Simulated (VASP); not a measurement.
# Ca3PbO (Pm-3m) in VASP: notebook, part 2 of 2

VASP 6.6.1.

### 3 Single point, r2SCAN

The input, POSCAR:

```
Ca3PbO
1.0
    4.8470000000      0.0000000000      0.0000000000
    0.0000000000      4.8470000000      0.0000000000
    0.0000000000      0.0000000000      4.8470000000
Ca Pb O
3 1 1
Direct
    0.0000000000      0.5000000000      0.5000000000
    0.5000000000      0.0000000000      0.5000000000
    0.5000000000      0.5000000000      0.0000000000
    0.0000000000      0.0000000000      0.0000000000
    0.5000000000      0.5000000000      0.5000000000
```

The input, INCAR.step1:

```
ALGO = Normal
EDIFF = 1E-4
ENCUT = 520
GGA = PE
ISMEAR = 1
LASPH = T
LCHARG = F
LREAL = F
LWAVE = T
NBANDS = 33
NELM = 60
PREC = Accurate
SIGMA = 0.1
```

The input, INCAR.step2:

```
ALGO = Normal
EDIFF = 1E-6
ENCUT = 520
ISIF = 2
ISMEAR = 1
ISTART = 1
LASPH = T
LCHARG = T
LELF = T
LMIXTAU = T
LREAL = F
LVHAR = T
LWAVE = F
METAGGA = R2SCAN
NBANDS = 33
NELM = 60
PREC = Accurate
SIGMA = 0.1
```

The input, KPOINTS:

```
k-points
0
Gamma
  5 5 5
```

Potentials or basis: VASP PAW PBE potentials, release 64 (Ca_sv, Pb_d, O).

On the command line:

```
> cat potpaw_PBE.64/Ca_sv/POTCAR potpaw_PBE.64/Pb_d/POTCAR potpaw_PBE.64/O/POTCAR > POTCAR
> cp INCAR.step1 INCAR
> mpirun -np 1 vasp_std > vasp.out
> cp INCAR.step2 INCAR
> mpirun -np 1 vasp_std > vasp.out
```

OUTCAR:

```text
EDIFF = 1E-6
   ENCUT = 520
   ISIF = 2
   ISMEAR = 1
   ISTART = 1
   LASPH = T
   LREAL = F
   METAGGA = R2SCAN
   NELM = 60
   PREC = Accurate

 ion  position               nearest neighbor table
   1  0.000  0.500  0.500-   5 2.42   5 2.42   4 3.43   4 3.43   4 3.43   4 3.43
   2  0.500  0.000  0.500-   5 2.42   5 2.42   4 3.43   4 3.43   4 3.43   4 3.43
   3  0.500  0.500  0.000-   5 2.42   5 2.42   4 3.43   4 3.43   4 3.43   4 3.43
   4  0.000  0.000  0.000-   1 3.43   2 3.43   3 3.43   1 3.43   2 3.43   1 3.43   3 3.43   1 3.43
                             2 3.43   3 3.43   2 3.43   3 3.43
   5  0.500  0.500  0.500-   1 2.42   2 2.42   3 2.42   3 2.42   2 2.42   1 2.42

  LATTYP: Found a simple cubic cell.
 ALAT       =     4.8470000000

  Lattice vectors:

 A1 = (   4.8470000000,   0.0000000000,   0.0000000000)
 A2 = (   0.0000000000,   4.8470000000,   0.0000000000)
 A3 = (   0.0000000000,   0.0000000000,   4.8470000000)

Analysis of symmetry for initial positions (statically):
=====================================================================
 Subroutine PRICEL returns:
 Original cell was already a primitive cell.

 Routine SETGRP: Setting up the symmetry group for a
 simple cubic supercell.

 Subroutine GETGRP returns: Found 48 space group operations
 (whereof 48 operations were pure point group operations)
 out of a pool of 48 trial point group operations.

The static configuration has the point symmetry O_h .

Analysis of symmetry for dynamics (positions and initial velocities):
=====================================================================
 Subroutine PRICEL returns:
 Original cell was already a primitive cell.

 Routine SETGRP: Setting up the symmetry group for a
 simple cubic supercell.

 Subroutine GETGRP returns: Found 48 space group operations
 (whereof 48 operations were pure point group operations)
 out of a pool of 48 trial point group operations.

The dynamic configuration has the point symmetry O_h .

 Subroutine INISYM returns: Found 48 space group operations
 (whereof 48 operations are pure point group operations),
 and found     1 'primitive' translations

----------------------------------------------------------------------------------------

                                     Primitive cell

  volume of cell :     113.8726

  direct lattice vectors                    reciprocal lattice vectors
     4.847000000  0.000000000  0.000000000     0.206313183  0.000000000  0.000000000
     0.000000000  4.847000000  0.000000000     0.000000000  0.206313183  0.000000000
     0.000000000  0.000000000  4.847000000     0.000000000  0.000000000  0.206313183

  length of vectors
     4.847000000  4.847000000  4.847000000     0.206313183  0.206313183  0.206313183

  position of ions in fractional coordinates (direct lattice)
     0.000000000  0.500000000  0.500000000
     0.500000000  0.000000000  0.500000000
     0.500000000  0.500000000  0.000000000
     0.000000000  0.000000000  0.000000000
[... 29 lines left out ...]
     0.000000000  0.000000000  0.000000000

 Subroutine IBZKPT returns following result:
 ===========================================

 Found     10 irreducible k-points:

 Following reciprocal coordinates:
            Coordinates               Weight
  0.000000  0.000000  0.000000      1.000000
  0.200000  0.000000  0.000000      6.000000
  0.400000  0.000000  0.000000      6.000000
  0.200000  0.200000  0.000000     12.000000
  0.400000  0.200000  0.000000     24.000000
  0.400000  0.400000  0.000000     12.000000
  0.200000  0.200000  0.200000      8.000000
  0.400000  0.200000  0.200000     24.000000
  0.400000  0.400000  0.200000     24.000000
  0.400000  0.400000  0.400000      8.000000
   k-points           NKPTS =     10   k-points in BZ     NKDIM =     10   number of bands    NBANDS=     33
   number of dos      NEDOS =    301   number of ions     NIONS =      5
   total plane-waves  NPLWV =  46656
   dimension x,y,z NGX =    36 NGY =   36 NGZ =   36
   dimension x,y,z NGXF=    72 NGYF=   72 NGZF=   72
   ions per type =               3   1   1
   NGX,Y,Z   is equivalent  to a cutoff of  12.35, 12.35, 12.35 a.u.
   NGXF,Y,Z  is equivalent  to a cutoff of  24.70, 24.70, 24.70 a.u.
 SYSTEM =  unknown system
   PREC   = accura    normal or accurate (medium, high low for compatibility)
   ISTART =      1    job   : 0-new  1-cont  2-samecut
   ICHARG =      0    charge: 1-file 2-atom 10-const
   ISPIN  =      1    spin polarized calculation?
   LNONCOLLINEAR =      F non collinear calculations
   LSORBIT =      F    spin-orbit coupling
   LASPH  =      T    aspherical Exc in radial PAW
   ENCUT  =  520.0 eV  38.22 Ry    6.18 a.u.   9.01  9.01  9.01*2*pi/ulx,y,z
   NELM   =     60;   NELMIN=  2; NELMDL=  0     # of ELM steps
   EDIFF  = 0.1E-05   stopping-criterion for ELM
   LREAL  =      F    real-space projection
   EDIFFG = 0.1E-04   stopping-criterion for IOM
   NSW    =      0    number of steps for IOM
   IBRION =     -1    ionic relax: 0-MD 1-quasi-New 2-CG
   NFREE  =      0    steps in history (QN), initial steepest desc. (CG)
   ISIF   =      2    stress and relaxation
   ISYM   =      2    0-nonsym 1-usesym 2-fastsym
   POTIM  = 0.5000    time-step for ionic-motion
   TEBEG  =    0.0;   TEEND  =   0.0 temperature during run
   PSTRESS=    0.0 pullay stress
   NELECT =      50.0000    total number of electrons
   NUPDOWN=      -1.0000    fix difference up-down
   EMIN   =  10.00;   EMAX   =-10.00  energy-range for DOS
   EFERMI =   0.00;   METHOD = LEGACY
   ISMEAR =     1;   SIGMA  =   0.10  broadening in eV -4-tet -1-fermi 0-gaus
   EFERMI_NEDOS =   21; number of points for ismear=-14 and -15
   IALGO  =     38    algorithm
   IMIX   =      4    mixing-type and parameters
     AMIX     =   0.40;   BMIX     =  1.00
     AMIX_MAG =   1.60;   BMIX_MAG =  1.00
  volume/ion in A,a.u.               =      22.77       153.69
  Fermi-wavevector in a.u.,A,eV,Ry     =   1.244300  2.351386 21.065667  1.548283
  Thomas-Fermi vector in A             =   2.378573
   LORBIT       =      0    0 simple, 1 ext, 2 COOP (PROOUT), +10 PAW based schemes
   METAGGA = R2SCAN    functional components
   LHFCALC =     F    Hartree Fock is set to
   AEXX    =    0.0000 exact exchange contribution
   IVDW    =     0    specifies the selected vdW correction
   LEPSILON=     F    determine dielectric tensor
   LRPA    =     F    only Hartree local field effects (RPA)
 non-spin polarized calculation
 Methfessel and Paxton  Order N= 1 SIGMA  =   0.10
  energy-cutoff  :      520.00
  volume of cell :      113.87
 maximum number of plane-waves:      3084
   NGX = 19   NGY = 19   NGZ = 19

 number of electron      50.0000002 magnetization

 Free energy of the ion-electron system (eV)
  ---------------------------------------------------
  ext. energy  EPLUGINS =         0.00000000
  ---------------------------------------------------
  free energy    TOTEN  =       -92.15008336 eV

  energy without entropy =      -92.15049235  energy(sigma->0) =      -92.15021969

 E-fermi :   5.3766     XC(G=0): -10.2905

 val. band max:        5.2808269606   @ k =   0.0000   0.0000   0.0000
 cond. band min:       5.4826422131   @ k =   0.0000   0.0000   0.0000
 fundamental gap:      0.2018152525
 Fermi energy:         5.3766248482

 k-point     1 :       0.0000    0.0000    0.0000
  band No.  band energies     occupation
      1     -38.0363      2.00000
      2     -37.9570      2.00000
      3     -37.9570      2.00000
      4     -18.3579      2.00000
      5     -18.3579      2.00000
      6     -18.3579      2.00000
[... 349 lines left out ...]
     32       8.8654      0.00000
     33       9.5108      0.00000

------------------------ aborting loop because EDIFF is reached ----------------------------------------

  FORCE on cell =-STRESS in cart. coord.  units (eV):
  Direction    XX          YY          ZZ          XY          YZ          ZX
  --------------------------------------------------------------------------------------
  -------------------------------------------------------------------------------------
  Total       -0.0257044     -0.0257044     -0.0257044     -0.0000000     -0.0000000      0.0000000
  in kB       -0.3616586     -0.3616586     -0.3616586     -0.0000000     -0.0000000      0.0000000
  external PRESSURE =      -0.3616586 kB  Pullay stress =       0.0000000 kB

 VOLUME and BASIS-vectors are now :
 -----------------------------------------------------------------------------
  energy-cutoff  :      520.00
  volume of cell :      113.87
      direct lattice vectors                 reciprocal lattice vectors
     4.847000000  0.000000000  0.000000000     0.206313183  0.000000000  0.000000000
     0.000000000  4.847000000  0.000000000     0.000000000  0.206313183  0.000000000
     0.000000000  0.000000000  4.847000000     0.000000000  0.000000000  0.206313183

 POSITION                                       TOTAL-FORCE (eV/Angst)
 -----------------------------------------------------------------------------------
      0.00000      2.42350      2.42350         0.000000      0.000000      0.000000
      2.42350      0.00000      2.42350         0.000000      0.000000      0.000000
      2.42350      2.42350      0.00000         0.000000      0.000000      0.000000
      0.00000      0.00000      0.00000         0.000000      0.000000      0.000000
      2.42350      2.42350      2.42350         0.000000      0.000000      0.000000
 -----------------------------------------------------------------------------------
    total drift:                                0.000000      0.000000      0.000000

  FREE ENERGIE OF THE ION-ELECTRON SYSTEM (eV)
  ---------------------------------------------------
  free  energy   TOTEN  =       -92.1500833638 eV

  energy  without entropy=      -92.1504923492  energy(sigma->0) =      -92.15021969
```

Run time: 78 s. Hardware: 1 thread of Intel Xeon 6975P-C (Granite Rapids), shared host; peak memory 0.23 GiB.

What came out:

- Free energy: -92.1501 eV
- Pressure: 0.0 GPa
- Band gap on the k mesh: 0.20 eV

Caveat: the PAW data sets were made with another functional, which shifts forces and pressure a little; spin-orbit coupling is left out, which moves the levels of the heavy elements; an odd mesh through Γ misses points on the zone boundary, where band edges can lie.
